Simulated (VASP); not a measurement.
# Li3Pt (P1) in VASP: single point with PBEsol

Aim: the single point of Li3Pt with PBEsol.

Everything below comes from runs of VASP 6.6.1. Logs are shortened: lines on timing, memory, paths and dates and some standing lists are left out, and cuts for length are marked.

## (1) The structure

The typed cell holds 4 atoms: a = 4.253 Å, b = 4.253 Å, c = 4.253 Å, α = 60.00°, β = 60.00°, γ = 60.00°.

The cell comes from a database or a generator and needn't be the stable form of this composition.

## (2) Single point, PBEsol

File INCAR:

```
PREC = Accurate ; ENCUT = 520
EDIFF = 1E-6 ; ISMEAR = 1
SIGMA = 0.15 ; LREAL = False
LASPH = True ; NELM = 60
ALGO = Normal ; ISIF = 2
LWAVE = False ; LCHARG = True
GGA = PS ; LELF = True
LVHAR = True ; NBANDS = 18
```

File KPOINTS:

```
Automatic mesh
0
Gamma
  5 5 5
```

File POSCAR:

```
Li3Pt
1.0
    0.0000000000      3.0074100000      3.0074100000
    3.0074100000      0.0000000000      3.0074100000
    3.0074100000      3.0074100000      0.0000000000
Li Pt
3 1
Direct
    0.2407500008      0.2449299996      0.2612199999
    0.7441699984      0.7553500005      0.7747400005
    0.5143699994      0.4884800011      0.4800999997
    0.0098699994      0.0056499995      0.9846600015
```

Potentials or basis: VASP PAW PBE potentials, release 64 (Li_sv, Pt).

Run with:

```console
> cat potpaw_PBE.64/Li_sv/POTCAR potpaw_PBE.64/Pt/POTCAR > POTCAR
> mpirun -np 1 vasp_std > vasp.out
```

OUTCAR:

```text
PREC = Accurate
   ENCUT = 520
   EDIFF = 1E-6
   ISMEAR = 1
   LREAL = False
   LASPH = True
   NELM = 60
   ISIF = 2
   GGA = PS

 ion  position               nearest neighbor table
   1  0.241  0.245  0.261-   4 2.51   3 2.52   3 2.56   4 2.60   4 2.64   4 2.67
   2  0.744  0.755  0.775-   3 2.45   4 2.52   3 2.55   4 2.55   4 2.61   4 2.74
   3  0.514  0.488  0.480-   2 2.45   1 2.52   2 2.55   1 2.56   4 2.94   4 2.97   4 3.01   4 3.01
                             4 3.05
   4  0.010  0.006  0.985-   1 2.51   2 2.52   2 2.55   1 2.60   2 2.61   1 2.64   1 2.67   2 2.74
                             3 2.94   3 2.97   3 3.01   3 3.01   3 3.05

  LATTYP: Found a face centered cubic cell.
 ALAT       =     6.0148200000

  Lattice vectors:

 A1 = (   0.0000000000,   3.0074100000,   3.0074100000)
 A2 = (   3.0074100000,   0.0000000000,   3.0074100000)
 A3 = (   3.0074100000,   3.0074100000,   0.0000000000)

Analysis of symmetry for initial positions (statically):
=====================================================================
 Subroutine PRICEL returns:
 Original cell was already a primitive cell.

 Routine SETGRP: Setting up the symmetry group for a
 face centered cubic supercell.

 Subroutine GETGRP returns: Found  1 space group operations
 (whereof  1 operations were pure point group operations)
 out of a pool of 48 trial point group operations.

The static configuration has the point symmetry C_1 .

Analysis of symmetry for dynamics (positions and initial velocities):
=====================================================================
 Subroutine PRICEL returns:
 Original cell was already a primitive cell.

 Routine SETGRP: Setting up the symmetry group for a
 face centered cubic supercell.

 Subroutine GETGRP returns: Found  1 space group operations
 (whereof  1 operations were pure point group operations)
 out of a pool of 48 trial point group operations.

The dynamic configuration has the point symmetry C_1 .

 Subroutine INISYM returns: Found  1 space group operations
 (whereof  1 operations are pure point group operations),
 and found     1 'primitive' translations

----------------------------------------------------------------------------------------

                                     Primitive cell

  volume of cell :      54.4011

  direct lattice vectors                    reciprocal lattice vectors
     0.000000000  3.007410000  3.007410000    -0.166256014  0.166256014  0.166256014
     3.007410000  0.000000000  3.007410000     0.166256014 -0.166256014  0.166256014
     3.007410000  3.007410000  0.000000000     0.166256014  0.166256014 -0.166256014

  length of vectors
     4.253120010  4.253120010  4.253120010     0.287963864  0.287963864  0.287963864

  position of ions in fractional coordinates (direct lattice)
     0.240750001  0.244930000  0.261220000
     0.744169998  0.755350001  0.774740001
     0.514369999  0.488480001  0.480100000
     0.009869999  0.005650000  0.984660002

  ion indices of the primitive-cell ions
   primitive index   ion index
                 1           1
                 2           2
                 3           3
                 4           4

----------------------------------------------------------------------------------------

 KPOINTS: Automatic mesh

Automatic generation of k-mesh.
 Grid dimensions read from file:
 generate k-points for:    5    5    5

 Generating k-lattice:

  Cartesian coordinates                     Fractional coordinates (reciprocal lattice)
    -0.033251203  0.033251203  0.033251203     0.200000000  0.000000000  0.000000000
     0.033251203 -0.033251203  0.033251203     0.000000000  0.200000000  0.000000000
     0.033251203  0.033251203 -0.033251203     0.000000000  0.000000000  0.200000000

  Length of vectors
     0.057592773  0.057592773  0.057592773

  Shift w.r.t. Gamma in fractional coordinates (k-lattice)
     0.000000000  0.000000000  0.000000000

 Subroutine IBZKPT returns following result:
 ===========================================

 Found     63 irreducible k-points:

 Following reciprocal coordinates:
            Coordinates               Weight
  0.000000  0.000000  0.000000      1.000000
  0.200000  0.000000  0.000000      2.000000
  0.000000  0.200000  0.000000      2.000000
  0.000000  0.000000  0.200000      2.000000
  0.200000  0.200000  0.200000      2.000000
  0.400000  0.000000  0.000000      2.000000
[... 16 lines left out ...]
  0.200000  0.400000  0.400000      2.000000
  0.400000  0.000000  0.200000      2.000000
 [... further k-points ...]
   k-points           NKPTS =     63   k-points in BZ     NKDIM =     63   number of bands    NBANDS=     18
   number of dos      NEDOS =    301   number of ions     NIONS =      4
   total plane-waves  NPLWV =  32768
   dimension x,y,z NGX =    32 NGY =   32 NGZ =   32
   dimension x,y,z NGXF=    64 NGYF=   64 NGZF=   64
   ions per type =               3   1
   NGX,Y,Z   is equivalent  to a cutoff of  12.51, 12.51, 12.51 a.u.
   NGXF,Y,Z  is equivalent  to a cutoff of  25.02, 25.02, 25.02 a.u.
 SYSTEM =  unknown system
   PREC   = accura    normal or accurate (medium, high low for compatibility)
   ISTART =      0    job   : 0-new  1-cont  2-samecut
   ICHARG =      2    charge: 1-file 2-atom 10-const
   ISPIN  =      1    spin polarized calculation?
   LNONCOLLINEAR =      F non collinear calculations
   LSORBIT =      F    spin-orbit coupling
   LASPH  =      T    aspherical Exc in radial PAW
   ENCUT  =  520.0 eV  38.22 Ry    6.18 a.u.   7.91  7.91  7.91*2*pi/ulx,y,z
   NELM   =     60;   NELMIN=  2; NELMDL= -5     # of ELM steps
   EDIFF  = 0.1E-05   stopping-criterion for ELM
   LREAL  =      F    real-space projection
   EDIFFG = 0.1E-04   stopping-criterion for IOM
   NSW    =      0    number of steps for IOM
   IBRION =     -1    ionic relax: 0-MD 1-quasi-New 2-CG
   NFREE  =      0    steps in history (QN), initial steepest desc. (CG)
   ISIF   =      2    stress and relaxation
   ISYM   =      2    0-nonsym 1-usesym 2-fastsym
   POTIM  = 0.5000    time-step for ionic-motion
   TEBEG  =    0.0;   TEEND  =   0.0 temperature during run
   PSTRESS=    0.0 pullay stress
   NELECT =      19.0000    total number of electrons
   NUPDOWN=      -1.0000    fix difference up-down
   EMIN   =  10.00;   EMAX   =-10.00  energy-range for DOS
   EFERMI =   0.00;   METHOD = LEGACY
   ISMEAR =     1;   SIGMA  =   0.15  broadening in eV -4-tet -1-fermi 0-gaus
   EFERMI_NEDOS =   21; number of points for ismear=-14 and -15
   IALGO  =     38    algorithm
   IMIX   =      4    mixing-type and parameters
     AMIX     =   0.40;   BMIX     =  1.00
     AMIX_MAG =   1.60;   BMIX_MAG =  1.00
  volume/ion in A,a.u.               =      13.60        91.78
  Fermi-wavevector in a.u.,A,eV,Ry     =   1.152896  2.178657 18.084439  1.329169
  Thomas-Fermi vector in A             =   2.289544
   LORBIT       =      0    0 simple, 1 ext, 2 COOP (PROOUT), +10 PAW based schemes
   GGA     = PS    functional components
   LHFCALC =     F    Hartree Fock is set to
   AEXX    =    0.0000 exact exchange contribution
   IVDW    =     0    specifies the selected vdW correction
   LEPSILON=     F    determine dielectric tensor
   LRPA    =     F    only Hartree local field effects (RPA)
 non-spin polarized calculation
 Methfessel and Paxton  Order N= 1 SIGMA  =   0.15
  energy-cutoff  :      520.00
  volume of cell :       54.40
 maximum number of plane-waves:      1477
   NGX = 15   NGY = 15   NGZ = 15

 number of electron      19.0000001 magnetization

 Free energy of the ion-electron system (eV)
  ---------------------------------------------------
  ext. energy  EPLUGINS =         0.00000000
  ---------------------------------------------------
  free energy    TOTEN  =       -14.18296759 eV

  energy without entropy =      -14.17957763  energy(sigma->0) =      -14.18183761

 E-fermi :   4.0789     XC(G=0):  -9.7143

 val. band max:        4.0353717568   @ k =   0.4000   0.2000  -0.4000
 cond. band min:       4.3358998807   @ k =   0.2000   0.4000   0.4000
 fundamental gap:      0.3005281239
 Fermi energy:         4.0788948187

 k-point     1 :       0.0000    0.0000    0.0000
  band No.  band energies     occupation
      1     -41.2919      2.00000
      2     -40.5419      2.00000
      3     -40.5155      2.00000
      4      -1.5650      2.00000
      5       1.1655      2.00000
      6       1.2100      2.00000
[... 10 lines left out ...]
     17      12.1535      0.00000
     18      12.1697      0.00000

 k-point     2 :       0.2000    0.0000    0.0000
  band No.  band energies     occupation
      1     -41.2908      2.00000
      2     -40.5402      2.00000
      3     -40.5178      2.00000
      4      -1.1869      2.00000
      5       1.2187      2.00000
      6       1.2872      2.00000
[... 10 lines left out ...]
     17      12.9717      0.00000
     18      13.3222      0.00000

 k-point     3 :       0.0000    0.2000    0.0000
  band No.  band energies     occupation
      1     -41.2907      2.00000
      2     -40.5403      2.00000
      3     -40.5177      2.00000
      4      -1.1867      2.00000
      5       1.2222      2.00000
      6       1.2761      2.00000
[... 10 lines left out ...]
     17      12.9826      0.00000
     18      13.3371      0.00000

 k-point     4 :       0.0000    0.0000    0.2000
  band No.  band energies     occupation
      1     -41.2907      2.00000
      2     -40.5404      2.00000
      3     -40.5176      2.00000
      4      -1.1861      2.00000
      5       1.2396      2.00000
      6       1.2791      2.00000
[... 375 lines left out ...]
      4      -0.3090      2.00000
      5       1.2307      2.00000
      6       1.3178      2.00000
[... 10 lines left out ...]
     17      15.2181      0.00000
     18      16.7687      0.00000

 k-point    23 :       0.2000    0.4000    0.4000
  band No.  band energies     occupation
      1     -41.2892      2.00000
      2     -40.5369      2.00000
      3     -40.5219      2.00000
      4      -0.3071      2.00000
      5       1.2497      2.00000
      6       1.3456      2.00000
[... 10 lines left out ...]
     17      15.3310      0.00000
     18      16.9242      0.00000

 k-point    24 :       0.4000    0.0000    0.2000
  band No.  band energies     occupation
      1     -41.2890      2.00000
      2     -40.5370      2.00000
      3     -40.5221      2.00000
      4      -0.3102      2.00000
      5       1.2395      2.00000
      6       1.3399      2.00000
[... 10 lines left out ...]
     17      15.3806      0.00000
     18      16.8502      0.00000

 [... further k-points ...]

------------------------ aborting loop because EDIFF is reached ----------------------------------------

  FORCE on cell =-STRESS in cart. coord.  units (eV):
  Direction    XX          YY          ZZ          XY          YZ          ZX
  --------------------------------------------------------------------------------------
  -------------------------------------------------------------------------------------
  Total       -0.0183262      0.0960715      0.0934076      0.0551877     -0.0455107     -0.0684985
  in kB       -0.5397287      2.8294175      2.7509626      1.6253418     -1.3403450     -2.0173615
  external PRESSURE =       1.6802172 kB  Pullay stress =       0.0000000 kB

 VOLUME and BASIS-vectors are now :
 -----------------------------------------------------------------------------
  energy-cutoff  :      520.00
  volume of cell :       54.40
      direct lattice vectors                 reciprocal lattice vectors
     0.000000000  3.007410000  3.007410000    -0.166256014  0.166256014  0.166256014
     3.007410000  0.000000000  3.007410000     0.166256014 -0.166256014  0.166256014
     3.007410000  3.007410000  0.000000000     0.166256014  0.166256014 -0.166256014

 POSITION                                       TOTAL-FORCE (eV/Angst)
 -----------------------------------------------------------------------------------
      1.52220      1.50963      1.46064        -0.157927     -0.038049      0.250633
      4.60161      4.56799      4.50967        -0.446040     -0.227868      0.058172
      2.91292      2.99078      3.01598         0.291869      0.087927     -0.093362
      2.97827      2.99096      0.04667         0.312098      0.177990     -0.215443
 -----------------------------------------------------------------------------------
    total drift:                                0.000082      0.000339     -0.000319

  FREE ENERGIE OF THE ION-ELECTRON SYSTEM (eV)
  ---------------------------------------------------
  free  energy   TOTEN  =       -14.1829675917 eV

  energy  without entropy=      -14.1795776345  energy(sigma->0) =      -14.18183761
```

Wall time 38 s (1 thread of Intel Xeon Platinum 8488C (Sapphire Rapids), shared host); peak memory 0.21 GiB.

Results:

```
Free energy            : -14.1830 eV
Largest force          : 0.504 eV/Å
Band gap on the k mesh : none (metal or under the smearing width)
```

Forces in eV/Å, atoms in the order of the input:
```
Li  -0.158 -0.038  0.251
Li  -0.446 -0.228  0.058
Li   0.292  0.088 -0.093
Pt   0.312  0.178 -0.215
```

Caveat: the k mesh is coarse (spacing up to 0.36 Å⁻¹), so the values aren't converged; the cutoff is under 1.25 times the usual one of these potentials, so pressure, stress and relaxed cells hold a basis-set (Pulay) error; the PAW data sets were made with another functional, which shifts forces and pressure a little. Spin-orbit coupling is left out, which matters for the levels of Pt.
